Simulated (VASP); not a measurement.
**TaRu: relaxation of cell and atoms with PBEsol**

TaRu:

```xyz
2
Lattice="3.1870 0.0000 0.0000 0.0000 3.1870 0.0000 0.0000 0.0000 3.1870" Properties=species:S:1:pos:R:3 pbc="T T T"
Ta    1.5935    1.5935    1.5935
Ru    0.0000    0.0000    0.0000
```

- Program: VASP 6.6.1
- Task: relaxation of cell and atoms
- Functional: PBEsol
- Potentials or basis: VASP PAW PBE potentials, release 64 (Ta_pv, Ru_pv)
- Cutoff: 600 eV
- k mesh: 6 × 6 × 6
- Occupations: gaussian, width 0.05 eV
- Spin: no spin polarisation
- Dipole correction: no
- Further INCAR settings: ALGO = Normal; EDIFF = 1e-06; IBRION = 2; EDIFFG = -0.02; NSW = 60; ISIF = 3

| Item | Value |
| --- | --- |
| Relaxed volume | 15.49 Å³/atom |
| Relaxed cell | a = 3.141 Å, b = 3.141 Å, c = 3.141 Å, α = 90.00°, β = 90.00°, γ = 90.00° |
| Space group after relaxing (to 0.05 Å) | Pm-3m (No. 221) |
| Energy gained by relaxing | 25.1 meV/atom |
| Ionic steps | 4 |
| Pressure after relaxing | -0.1 GPa |
| Band gap on the k mesh | none (metal or under the smearing width) |

Step by step:
```
step  energy change (eV)  largest force (eV/Å)  pressure (GPa)  volume (Å³)
   1              0.0000                0.0000          -11.04        32.37
   2              0.3870                0.0000           44.10        27.42
   3             -0.0501                0.0000           -0.56        31.04
   4             -0.0503                0.0000           -0.08        30.98
```

Final structure:
```yaml
crystal:
  lattice:
    - [3.14079, 0.00000, 0.00000]
    - [0.00000, 3.14079, 0.00000]
    - [0.00000, 0.00000, 3.14079]
  atoms:
    - { symbol: Ta, position: [0.50000, 0.50000, 0.50000] }
    - { symbol: Ru, position: [0.00000, 0.00000, 0.00000] }
```

Levels at points of the mesh, in eV from the Fermi level:
```tsv
k point	band 9	band 10	band 11	band 12	band 13	band 14	band 15	band 16
(0.00, 0.00, 0.00)	-6.13	-2.42	-2.42	-2.42	1.08	1.08	4.30	4.30
(0.50, 0.00, 0.00)	-4.03	-2.45	-2.41	-2.41	-1.40	0.00	0.00	0.91
(0.50, 0.50, 0.00)	-4.20	-4.20	-0.33	0.15	0.65	0.65	1.74	4.60
(0.50, 0.50, 0.50)	-3.82	-3.02	-3.02	-3.02	-0.25	-0.25	4.51	4.51
```

It took 93 s on 1 thread of Intel Xeon 6975P-C, on a shared host, peak memory 0.17 GiB.

Caveat: the PAW data sets were made with another functional, which shifts forces and pressure a little. Spin-orbit coupling is left out, which matters for the levels of Ta.
